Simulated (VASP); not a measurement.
# MnHg (Pm-3m) in VASP: a series of runs

Runs on MnHg. Level: PBE. Tasks: single point, relaxation of cell and atoms.

Everything below comes from runs of VASP 6.6.1. Logs are shortened: lines on timing, memory, paths and dates and some standing lists are left out, and cuts for length are marked.

## 1. The cell of the first run

It takes space group Pm-3m (No. 221, cubic). Conventional cell: a = 3.324 Å, b = 3.324 Å, c = 3.324 Å, α = 90.00°, β = 90.00°, γ = 90.00°. Within 3.8 Å of Mn (site symmetry m-3m) lie 8 Hg at 2.88 Å and 6 Mn at 3.32 Å. Hg (site symmetry m-3m) has 8 Mn at 2.88 Å and 6 Hg at 3.32 Å within 3.8 Å.

## 2. Single point, PBE, collinear spin, ferromagnetic start

INCAR

```
SYSTEM = MnHg
ALGO = Normal
EDIFF = 1E-7
ENCUT = 520
GGA = PE
ISIF = 2
ISMEAR = 0
ISPIN = 2
LASPH = .TRUE.
LCHARG = .FALSE.
LMAXMIX = 4
LORBIT = 11
LREAL = .FALSE.
LWAVE = .FALSE.
MAGMOM = 4.25 0
NBANDS = 24
NELM = 150
PREC = Accurate
SIGMA = 0.1
```

KPOINTS

```
k-points
0
G
  12 12 12
  0 0 0
```

POSCAR

```
MnHg
1.0
    3.3242571018      0.0000000000      0.0000000000
    0.0000000000      3.3242571018      0.0000000000
    0.0000000000      0.0000000000      3.3242571018
Mn Hg
1 1
Direct
    0.5000000000      0.5000000000      0.5000000000
    0.0000000000      0.0000000000      0.0000000000
```

Potentials or basis: VASP PAW PBE potentials, release 64 (Mn_pv, Hg).

Run with:

```bash
cat potpaw_PBE.64/Mn_pv/POTCAR potpaw_PBE.64/Hg/POTCAR > POTCAR
mpirun -np 1 vasp_std > vasp.out
```

OUTCAR:

```text
SYSTEM = MnHg
   EDIFF = 1E-7
   ENCUT = 520
   GGA = PE
   ISIF = 2
   ISMEAR = 0
   ISPIN = 2
   LASPH = .TRUE.
   LORBIT = 11
   LREAL = .FALSE.
   NELM = 150
   PREC = Accurate

 ion  position               nearest neighbor table
   1  0.500  0.500  0.500-   2 2.88   2 2.88   2 2.88   2 2.88   2 2.88   2 2.88   2 2.88   2 2.88

   2  0.000  0.000  0.000-   1 2.88   1 2.88   1 2.88   1 2.88   1 2.88   1 2.88   1 2.88   1 2.88

  LATTYP: Found a simple cubic cell.
 ALAT       =     3.3242571018

  Lattice vectors:

 A1 = (   3.3242571018,   0.0000000000,   0.0000000000)
 A2 = (   0.0000000000,   3.3242571018,   0.0000000000)
 A3 = (   0.0000000000,   0.0000000000,   3.3242571018)

Analysis of symmetry for initial positions (statically):
=====================================================================
 Subroutine PRICEL returns:
 Original cell was already a primitive cell.

 Routine SETGRP: Setting up the symmetry group for a
 simple cubic supercell.

 Subroutine GETGRP returns: Found 48 space group operations
 (whereof 48 operations were pure point group operations)
 out of a pool of 48 trial point group operations.

The static configuration has the point symmetry O_h .

Analysis of symmetry for dynamics (positions and initial velocities):
=====================================================================
 Subroutine PRICEL returns:
 Original cell was already a primitive cell.

 Routine SETGRP: Setting up the symmetry group for a
 simple cubic supercell.

 Subroutine GETGRP returns: Found 48 space group operations
 (whereof 48 operations were pure point group operations)
 out of a pool of 48 trial point group operations.

The dynamic configuration has the point symmetry O_h .

Analysis of structural, dynamic, and magnetic symmetry:
=====================================================================
 Subroutine PRICEL returns:
 Original cell was already a primitive cell.

 Routine SETGRP: Setting up the symmetry group for a
 simple cubic supercell.

 Subroutine GETGRP returns: Found 48 space group operations
 (whereof 48 operations were pure point group operations)
 out of a pool of 48 trial point group operations.

The overall configuration has the point symmetry O_h .

 Subroutine INISYM returns: Found 48 space group operations
 (whereof 48 operations are pure point group operations),
 and found     1 'primitive' translations

----------------------------------------------------------------------------------------

                                     Primitive cell

  volume of cell :      36.7353

  direct lattice vectors                    reciprocal lattice vectors
     3.324257102  0.000000000  0.000000000     0.300819091  0.000000000  0.000000000
     0.000000000  3.324257102  0.000000000     0.000000000  0.300819091  0.000000000
     0.000000000  0.000000000  3.324257102     0.000000000  0.000000000  0.300819091

  length of vectors
     3.324257102  3.324257102  3.324257102     0.300819091  0.300819091  0.300819091

  position of ions in fractional coordinates (direct lattice)
     0.500000000  0.500000000  0.500000000
     0.000000000  0.000000000  0.000000000

  ion indices of the primitive-cell ions
   primitive index   ion index
                 1           1
                 2           2

----------------------------------------------------------------------------------------

 KPOINTS: k-points

Automatic generation of k-mesh.
 Grid dimensions read from file:
 generate k-points for:   12   12   12

 Generating k-lattice:

  Cartesian coordinates                     Fractional coordinates (reciprocal lattice)
     0.025068258  0.000000000  0.000000000     0.083333333  0.000000000  0.000000000
     0.000000000  0.025068258  0.000000000     0.000000000  0.083333333  0.000000000
     0.000000000  0.000000000  0.025068258     0.000000000  0.000000000  0.083333333

  Length of vectors
     0.025068258  0.025068258  0.025068258

  Shift w.r.t. Gamma in fractional coordinates (k-lattice)
     0.000000000  0.000000000  0.000000000

 Subroutine IBZKPT returns following result:
 ===========================================

 Found     84 irreducible k-points:

 Following reciprocal coordinates:
            Coordinates               Weight
  0.000000  0.000000  0.000000      1.000000
  0.083333  0.000000  0.000000      6.000000
  0.166667  0.000000  0.000000      6.000000
  0.250000  0.000000  0.000000      6.000000
  0.333333  0.000000  0.000000      6.000000
  0.416667  0.000000  0.000000      6.000000
[... 16 lines left out ...]
  0.333333  0.333333  0.000000     12.000000
  0.416667  0.333333  0.000000     24.000000
 [... further k-points ...]
   k-points           NKPTS =     84   k-points in BZ     NKDIM =     84   number of bands    NBANDS=     24
   number of dos      NEDOS =    301   number of ions     NIONS =      2
   total plane-waves  NPLWV =  21952
   dimension x,y,z NGX =    28 NGY =   28 NGZ =   28
   dimension x,y,z NGXF=    56 NGYF=   56 NGZF=   56
   ions per type =               1   1
   NGX,Y,Z   is equivalent  to a cutoff of  14.00, 14.00, 14.00 a.u.
   NGXF,Y,Z  is equivalent  to a cutoff of  28.01, 28.01, 28.01 a.u.
 SYSTEM =  MnHg
   PREC   = accura    normal or accurate (medium, high low for compatibility)
   ISTART =      0    job   : 0-new  1-cont  2-samecut
   ICHARG =      2    charge: 1-file 2-atom 10-const
   ISPIN  =      2    spin polarized calculation?
   LNONCOLLINEAR =      F non collinear calculations
   LSORBIT =      F    spin-orbit coupling
   LASPH  =      T    aspherical Exc in radial PAW
   ENCUT  =  520.0 eV  38.22 Ry    6.18 a.u.   6.18  6.18  6.18*2*pi/ulx,y,z
   NELM   =    150;   NELMIN=  2; NELMDL= -5     # of ELM steps
   EDIFF  = 0.1E-06   stopping-criterion for ELM
   LREAL  =      F    real-space projection
   EDIFFG = 0.1E-05   stopping-criterion for IOM
   NSW    =      0    number of steps for IOM
   IBRION =     -1    ionic relax: 0-MD 1-quasi-New 2-CG
   NFREE  =      0    steps in history (QN), initial steepest desc. (CG)
   ISIF   =      2    stress and relaxation
   ISYM   =      2    0-nonsym 1-usesym 2-fastsym
   POTIM  = 0.5000    time-step for ionic-motion
   TEBEG  =    0.0;   TEEND  =   0.0 temperature during run
   PSTRESS=    0.0 pullay stress
   NELECT =      25.0000    total number of electrons
   NUPDOWN=      -1.0000    fix difference up-down
   EMIN   =  10.00;   EMAX   =-10.00  energy-range for DOS
   EFERMI =   0.00;   METHOD = LEGACY
   ISMEAR =     0;   SIGMA  =   0.10  broadening in eV -4-tet -1-fermi 0-gaus
   EFERMI_NEDOS =   21; number of points for ismear=-14 and -15
   IALGO  =     38    algorithm
   IMIX   =      4    mixing-type and parameters
     AMIX     =   0.40;   BMIX     =  1.00
     AMIX_MAG =   1.60;   BMIX_MAG =  1.00
  volume/ion in A,a.u.               =      18.37       123.95
  Fermi-wavevector in a.u.,A,eV,Ry     =   1.439992  2.721191 28.212747  2.073578
  Thomas-Fermi vector in A             =   2.558786
   LORBIT       =     11    0 simple, 1 ext, 2 COOP (PROOUT), +10 PAW based schemes
   GGA     = PE    functional components
   LHFCALC =     F    Hartree Fock is set to
   AEXX    =    0.0000 exact exchange contribution
   IVDW    =     0    specifies the selected vdW correction
   LEPSILON=     F    determine dielectric tensor
   LRPA    =     F    only Hartree local field effects (RPA)
 spin polarized calculation
 Gauss-broadening in eV      SIGMA  =   0.10
  energy-cutoff  :      520.00
  volume of cell :       36.74
 maximum number of plane-waves:      1021
 NGX is ok and might be reduce to    28
   NGX = 13   NGY = 13   NGZ = 13

 number of electron      25.0000008 magnetization       3.9399925

 Free energy of the ion-electron system (eV)
  ---------------------------------------------------
  ext. energy  EPLUGINS =         0.00000000
  ---------------------------------------------------
  free energy    TOTEN  =        -8.49842485 eV

  energy without entropy =       -8.49199538  energy(sigma->0) =       -8.49521012

 E-fermi :   5.4779     XC(G=0): -11.6373

 val. band max:        5.4672996597   @ k =   0.4167   0.2500   0.0833
 cond. band min:       5.4821221650   @ k =   0.4167   0.0000   0.0000
 fundamental gap:      0.0148225053
 Fermi energy:         5.4778714832

 spin component 1

 k-point     1 :       0.0000    0.0000    0.0000
  band No.  band energies     occupation
      1     -44.7483      1.00000
      2     -44.7483      1.00000
      3     -44.7483      1.00000
      4      -4.1374      1.00000
      5      -2.7656      1.00000
      6      -2.7656      1.00000
[... 16 lines left out ...]
     23      22.4474      0.00000
     24      26.0785      0.00000
[... 598 lines left out ...]
      2     -44.7586      1.00000
      3     -44.7464      1.00000
      4      -2.7722      1.00000
      5      -2.5588      1.00000
      6      -2.0430      1.00000
[... 16 lines left out ...]
     23      23.1802      0.00000
     24      24.5054      0.00000

 [... further k-points ...]

 spin component 2

 k-point     1 :       0.0000    0.0000    0.0000
  band No.  band energies     occupation
      1     -40.6720      1.00000
      2     -40.6720      1.00000
      3     -40.6720      1.00000
      4      -3.9207      1.00000
      5      -2.7476      1.00000
      6      -2.7476      1.00000
[... 16 lines left out ...]
     23      22.4673      0.00000
     24      27.0550      0.00000
[... 598 lines left out ...]
      2     -40.6848      1.00000
      3     -40.6696      1.00000
      4      -2.6567      1.00000
      5      -2.5463      1.00000
      6      -1.9659      1.00000
[... 16 lines left out ...]
     23      23.7904      0.00000
     24      25.0571      0.00000

 [... further k-points ...]

------------------------ aborting loop because EDIFF is reached ----------------------------------------

  FORCE on cell =-STRESS in cart. coord.  units (eV):
  Direction    XX          YY          ZZ          XY          YZ          ZX
  --------------------------------------------------------------------------------------
  -------------------------------------------------------------------------------------
  Total        0.0952564      0.0952564      0.0952564      0.0000000     -0.0000000      0.0000000
  in kB        4.1545206      4.1545206      4.1545206      0.0000000     -0.0000000      0.0000000
  external PRESSURE =       4.1545206 kB  Pullay stress =       0.0000000 kB

 VOLUME and BASIS-vectors are now :
 -----------------------------------------------------------------------------
  energy-cutoff  :      520.00
  volume of cell :       36.74
      direct lattice vectors                 reciprocal lattice vectors
     3.324257102  0.000000000  0.000000000     0.300819091  0.000000000  0.000000000
     0.000000000  3.324257102  0.000000000     0.000000000  0.300819091  0.000000000
     0.000000000  0.000000000  3.324257102     0.000000000  0.000000000  0.300819091

 POSITION                                       TOTAL-FORCE (eV/Angst)
 -----------------------------------------------------------------------------------
      1.66213      1.66213      1.66213         0.000000      0.000000      0.000000
      0.00000      0.00000      0.00000         0.000000      0.000000      0.000000
 -----------------------------------------------------------------------------------
    total drift:                                0.000000      0.000000      0.000000

  FREE ENERGIE OF THE ION-ELECTRON SYSTEM (eV)
  ---------------------------------------------------
  free  energy   TOTEN  =        -8.4984248488 eV

  energy  without entropy=       -8.4919953844  energy(sigma->0) =       -8.49521012

 total charge

# of ion       s       p       d       tot
------------------------------------------
    1        0.251   6.171   4.971  11.393
    2        0.816   0.512   9.256  10.584
--------------------------------------------------
tot          1.067   6.683  14.227  21.977

 magnetization (x)

# of ion       s       p       d       tot
------------------------------------------
    1        0.030   0.016   3.806   3.851
    2       -0.042  -0.061   0.048  -0.055
--------------------------------------------------
tot         -0.012  -0.046   3.854   3.796
```

Wall time 66 s (1 thread of Intel Xeon 6975P-C (Granite Rapids), shared host); peak memory 0.24 GiB.

Results:

```yaml
Free_energy: -8.4984 eV
Pressure: 0.4 GPa
Net_moment: 3.94 μB per cell
Site_moments: Mn +3.85; Hg -0.06 μB
Valence_electrons_inside_the_program's_atomic_spheres: Mn 11.39; Hg 10.58
```

Levels at points of the mesh, in eV from the Fermi level:
Spin up:
```
           k point  band 12  band 13  band 14  band 15  band 16  band 17
(0.00, 0.00, 0.00)    -2.13    -2.13    -2.13     4.83     4.83     4.83
(0.50, 0.00, 0.00)    -2.81    -2.81    -2.33    -1.66     9.95     9.95
(0.50, 0.50, 0.00)    -2.15    -2.11    -1.67    -1.67     0.54     2.78
(0.50, 0.50, 0.50)    -2.08    -2.08     0.38     4.06     4.06     4.06
```
Spin down:
```
           k point  band 9  band 10  band 11  band 12  band 13  band 14
(0.00, 0.00, 0.00)   -7.07     0.32     0.32     1.43     1.43     1.43
(0.50, 0.00, 0.00)   -5.01    -4.44    -0.02     0.40     0.40     1.25
(0.50, 0.50, 0.00)   -3.53    -1.43    -1.43     0.48     1.26     1.26
(0.50, 0.50, 0.50)   -1.58    -1.58    -1.58     0.25     1.90     1.90
```

Caveat: spin-orbit coupling is left out, which moves the levels of the heavy elements.

[end of part 1 of 2]
